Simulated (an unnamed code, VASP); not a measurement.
**Nb3Sn: VASP beside the unnamed code**

Aim: how closely do two programs agree when they are given the same cell, functional and k mesh? The two relaxations start from unlike cells of this crystal (the structure described is the unnamed code's start), so only their ends are compared.

Program: the unnamed code. Level of theory: plane waves, with VASP 6.6.1 beside it; PBEsol with D3(BJ). Results are calculated unless marked as measured.

**1. Starting point**

The structure is cubic, space group Pm-3n (No. 223). The conventional cell has a = 5.282 Å, b = 5.282 Å, c = 5.282 Å, α = 90.00°, β = 90.00°, γ = 90.00°. Nearest to Nb lie 2 Nb at 2.64 Å and 4 Sn at 2.95 Å. Nearest to Sn lie 12 Nb at 2.95 Å. Farther neighbours are not listed.

Coordinates:

```cif
data_structure
_symmetry_space_group_name_H-M 'Pm-3n'
_symmetry_Int_Tables_number 223
_cell_length_a 5.2821
_cell_length_b 5.2821
_cell_length_c 5.2821
_cell_angle_alpha 90.000
_cell_angle_beta 90.000
_cell_angle_gamma 90.000
_cell_volume 147.37
loop_
_atom_site_label
_atom_site_type_symbol
_atom_site_symmetry_multiplicity
_atom_site_Wyckoff_symbol
_atom_site_fract_x
_atom_site_fract_y
_atom_site_fract_z
_atom_site_occupancy
Nb1 Nb 6 c 0.25000 0.00000 0.50000 1
Sn1 Sn 2 a 0.00000 0.00000 0.00000 1
```

**2. The unnamed code: relaxation of cell and atoms, PBEsol with D3(BJ)**

The unnamed code runs on its default PAW (the set named soft_2) files.

The relaxed volume is the usual yardstick between codes: in a stiff, nearly cubic crystal its relative difference is about their pressure difference at one cell divided by the bulk modulus.

input.yaml reads:

```yaml
crystal:
  lattice:
    - [5.2821, 0.0, 0.0]
    - [0.0, 5.2821, 0.0]
    - [0.0, 0.0, 5.2821]
  atoms:
    - { symbol: Nb, position: [0.25, 0.0, 0.5] }
    - { symbol: Nb, position: [0.5, 0.75, 0.0] }
    - { symbol: Nb, position: [0.75, 0.0, 0.5] }
    - { symbol: Nb, position: [0.5, 0.25, 0.0] }
    - { symbol: Nb, position: [0.0, 0.5, 0.75] }
    - { symbol: Nb, position: [0.0, 0.5, 0.25] }
    - { symbol: Sn, position: [0.0, 0.0, 0.0] }
    - { symbol: Sn, position: [0.5, 0.5, 0.5] }
kpoints:
  mp_grid: { grid: [6, 6, 6] }
hamiltonian:
  xc: pbesol
  dispersion: d3bj
scf:
  occupations: { method: gaussian, width: 0.1 }
output:
  forces: true
  stress: true
  eigenvalues: true
relax:
  adjacent_minimum: "off"
  f_tol: 0.005
  max_steps: 60
  cell: { stress_tol: 0.03 }
```

Launch:

```
dft run input.yaml --threads 4 --pin off --max-ram 16384MiB --backend cpu --events-out ev --progress --plain --runs-dir out
```

Numbers of over 12 decimals in the logs are rounded to 6 here.

The program printed:

```text
Engine: dft, aarch64-unknown-linux-gnu
Pseudopotentials: kind: paw
Pseudopotential: Nb, paw, valence charge 13, recommended cutoff 420 eV (normal), Nb.paw
Pseudopotential: Sn, paw, valence charge 14, recommended cutoff 420 eV (normal), Sn.paw
Functional definition: PBEsol
  exchange = pbesol_x
  correlation = pbesol_c
Crystal: 8 atoms, lattice volume = 147.374 Å³
Basis set: ecut = 420 eV, 2897 PW (Γ), exchange–correlation on 72×72×72 points (8 copies of the dense FFT grid, shifted against one another)
Bands: 64, of which v1, the nominal top of the filled ones, is band 53 counted from 1 (52 counted from 0)
Symmetry: 48 space group operations
Space group: Pm-3n (ITA 223), of the structure as read, at distance tolerance 5.3e-5 Å
k-points: 20 of 216
Non-local potential: Nb, projectors of the file, l = 0: 3, l = 1: 2, l = 2: 2, l = 3: 1
Non-local potential: Sn, projectors of the file, l = 0: 2, l = 1: 2, l = 2: 2, l = 3: 2
PAW form: soft (Blöchl's): semilocal exchange-correlation on the pseudo side does not see the compensation charge
PAW frozen core: Nb, regenerated for the run's functional, and the local potential with it (the file was generated under x = pbe(κ = 0.804, μ = 0.219515), c = pbe(β = 0.066725))
PAW frozen core: Sn, regenerated for the run's functional, and the local potential with it (the file was generated under x = pbe(κ = 0.804, μ = 0.219515), c = pbe(β = 0.066725))
PAW one-centre angular grid: Nb, 590 points (default); XC on 64 Gauss nodes
PAW one-centre angular grid: Sn, 590 points (default); XC on 64 Gauss nodes
Initial density: superposition of atomic densities (neutral atoms: chi_scale 0, normalization atom), corrected by the library's trained network
Initial wavefunctions: pseudopotential atomic-orbital guess
Functional: x = pbesol(κ = 0.804, μ = 0.123457), c = pbesol(β = 0.046)
SCF iter   1: F=—  HF=-38879.601891 eV  |F-HF|=—  |Δ(HF+E_count)|=         —  Δρ=6.60e-3  dr2=6.44e-2  ethr=1.77e-3  ⟨swp⟩=5.8  Hψ=4569  notcnv=0
preconditioner: auto → Kerker (q_TF=auto, 2.582 Å⁻¹)  [metal: Δε(μ)=0.002 eV  Ē_g=10.883 eV  σ=0.100 eV  W_gap=0.01  n_scr=32 (ndim 8)  ℏωp=23.3 eV  f_vac=0.000  D(μ)=13.51/eV (n_scr^D=170)]
SCF iter   2: F=—  HF=-38879.585848 eV  |F-HF|=—  |Δ(HF+E_count)|=   1.60e-2  Δρ=3.59e-3  dr2=2.07e-2  ethr=6.08e-5  ⟨swp⟩=1.0  Hψ=1480  notcnv=0  defer=1
SCF iter   3: F=—  HF=-38879.578776 eV  |F-HF|=—  |Δ(HF+E_count)|=   7.07e-3  Δρ=4.36e-4  dr2=1.95e-4  ethr=1.95e-5  ⟨swp⟩=2.9  Hψ=2237  notcnv=0  defer=1
SCF iter   4: F=—  HF=-38879.578735 eV  |F-HF|=—  |Δ(HF+E_count)|=   4.08e-5  Δρ=1.05e-4  dr2=1.45e-5  ethr=1.84e-7  ⟨swp⟩=2.6  Hψ=2194  notcnv=0  defer=1
SCF iter   5: F=—  HF=-38879.578866 eV  |F-HF|=—  |Δ(HF+E_count)|=   1.31e-4  Δρ=2.39e-5  dr2=7.49e-7  ethr=1.37e-8  ⟨swp⟩=2.0  Hψ=1749  notcnv=0  defer=1
SCF iter   6: F=-38879.578866 eV  HF=-38879.578866 eV  |F-HF|=1.11e-8  |Δ(HF+E_count)|=   1.25e-7  Δρ=4.94e-6  dr2=2.88e-8  ethr=9.43e-11  ⟨swp⟩=9.8  Hψ=5051  notcnv=0
SCF 1 converged in 6 iterations: F = -38879.578866 eV  dr2 = 2.88e-8
  greatest PAW one-centre occupation: 0.998 electrons in one spin orbital (limit 2), on the Nb atom at site 2 (counted from 0), in its partial waves of l = 0
relax step   1: F+E_penalty+E_count = -38879.57886635 eV  Δ(F+E_penalty+E_count) = +0.000e0 eV  max|allowed force component| = 2.754e-17 eV/Å  Δτ_max = 0.0000 Å  P = -8.484 GPa  Ω = 147.374 Å³  (6 SCF iters, dr2 threshold 1.00e-7 eV, accepted)
[...]
relax step   5: F+E_penalty+E_count = -38879.77684714 eV  Δ(F+E_penalty+E_count) = -1.293e-5 eV  max|allowed force component| = 5.327e-17 eV/Å  Δτ_max = 0.0000 Å  P = -0.001 GPa  Ω = 140.275 Å³  energy of the carried Pulay correction = +1.898e-3 eV  (7 SCF iters, dr2 threshold 4.70e-9 eV, accepted)
[...]
relax step   6: F+E_penalty+E_count = -38879.77498012 eV  Δ(F+E_penalty+E_count) = +1.867e-3 eV  max|allowed force component| = 6.881e-17 eV/Å  Δτ_max = 0.0000 Å  P = -0.002 GPa  Ω = 140.275 Å³  stress off target by 2.04e-3 GPa  SCF on the basis re-selected at this cell (its energy is not comparable with the rows above)  (6 SCF iters)
basis re-selected at this cell: Δ(F+E_penalty+E_count) = +1.867e-3 eV, ΔP = -0.001 GPa vs the last step (what re-selecting the basis moved, of the pressure what is left beyond the Pulay correction that the steps carried, after the strain that the cell walked since its last selection, with what the two solves' SCF thresholds leave and, on support functions, any second-order correction that the steps lacked; it is no m [...]
SCF converged after 6 iterations
Free energy (F): -38879.774980 eV
Harris-Foulkes:  -38879.774980 eV  (|F-HF|=7.28e-12)
Internal energy: -38879.707732 eV  (E = F + TS)
E sigma→0 (E₀):  -38879.741356 eV
Entropy (-TS):   -0.067248 eV (-8.406 meV/atom)
Fermi energy:    18.145696 eV
--- Per-component energies (eV) ---
  E_band       = -336.778985
  E_kinetic    = 2764.468217
  E_local      = -5145.226799  (includes V_loc(G=0)·N_el)
  E_nonlocal   = 673.116498
  E_hartree    = 2112.700485
  E_xc         = -1811.938222
  E_vxc        = -1478.440544  (∫ρ·V_xc dr)
  E_paw        = -26245.929385  (= ΣΔE_a)
  E_vpaw       = -1376.097384  (= ΣTr[D̂ρ^β])
  E_aug_tail   = 0.000031  (compensation charges beyond the density's cutoff)
  E_ewald      = -11222.763539
  E_disp       = -5.836952  (pairwise vdW)
  E_core_change = 1.701933  (= ΣΔE_core)
  E_smearing   = -0.067248  (= −TS)
  E_closure    = 0.000000  (closes the sum)
  Σ components = -38879.774980   (vs F -38879.774980, Δ=0.00e0)
--- Forces (eV/Å), atoms counted from 1 ---
  atom   1  Nb     0.00000000    -0.00000000    -0.00000000
  atom   2  Nb     0.00000000    -0.00000000     0.00000000
  atom   3  Nb     0.00000000     0.00000000     0.00000000
  atom   4  Nb    -0.00000000     0.00000000    -0.00000000
  atom   5  Nb     0.00000000    -0.00000000     0.00000000
  atom   6  Nb    -0.00000000     0.00000000    -0.00000000
  atom   7  Sn     0.00000000    -0.00000000    -0.00000000
  atom   8  Sn     0.00000000    -0.00000000    -0.00000000
  max |Σ_I F_I| component: 4.16e-17 eV/Å
--- Stress (GPa, compression-positive) ---
       -0.002042      -0.000000      -0.000000
       -0.000000      -0.002042       0.000000
       -0.000000       0.000000      -0.002042
  P = ⅓ Tr σ = -0.0020 GPa (-0.020 kbar)
--- Band table (eV; the first three rows and the last of 20) ---
  k-point 0: bands = [... 49 lower, 17.5577, 17.5577, 17.5577, 18.0755, 18.0755, 20.6588, 20.6588, 20.6588, ... 7 higher]
  k-point 1: bands = [... 49 lower, 17.5354, 17.6220, 17.6220, 18.1393, 18.1483, 20.3913, 20.5501, 20.5501, ... 7 higher]
  k-point 2: bands = [... 49 lower, 17.4370, 17.4651, 17.4651, 18.0430, 18.1244, 19.5253, 20.4184, 20.4184, ... 7 higher]
  k-point 19: bands = [... 49 lower, 18.1455, 18.1455, 18.1455, 18.3247, 18.3247, 18.3247, 18.3247, 18.3247, ... 7 higher]
--- Relaxed structure (5 steps of the walk, 4 accepted, 1 SCFs on fresh bases) ---
  F+E_penalty+E_count = -38879.77498012 eV   max|allowed force component| = 6.881e-17 eV/Å   (the final SCF, on the basis selected at the relaxed cell)
  cell:  # Å, volume = 140.2749 Å³
    - [5.195890, 0, 0]
    - [0, 5.195890, 0]
    - [0, 0, 5.195890]
  atoms:
    - { symbol: Nb, position: [0.250000, 0, 0.500000] }
    - { symbol: Nb, position: [0.500000, 0.750000, 0] }
    - { symbol: Nb, position: [0.750000, 0, 0.500000] }
    - { symbol: Nb, position: [0.500000, 0.250000, 0] }
    - { symbol: Nb, position: [0, 0.500000, 0.750000] }
    - { symbol: Nb, position: [0, 0.500000, 0.250000] }
    - { symbol: Sn, position: [0, 0, 0] }
    - { symbol: Sn, position: [0.500000, 0.500000, 0.500000] }
```

Wall time 19 s (4 threads of Arm Neoverse V1, shared host); peak memory 0.62 GiB.

In the SCF lines HF is the Harris–Foulkes energy and dr2 the Hartree energy of the density residual, in eV; the loop may stop once dr2 is under the threshold and the program's other checks hold. Hψ counts applications of the Hamiltonian.

(Part 1 of 2 ends here.)

[Lines on the potential files, build, host, timing and source positions are cut from VASP's logs without a mark.]

[Logs are printed without paths, hosts, clocks, repeated set-up lines and the standing remarks that a program may print on its own settings, such as how far it seeks lower states.]

[Hosts, paths, dates, database ids (printed as entryN), source tags and the programs' standing remarks are cut or masked in the printed files.]

[VASP runs that did not converge can be left out without a line of their own.]
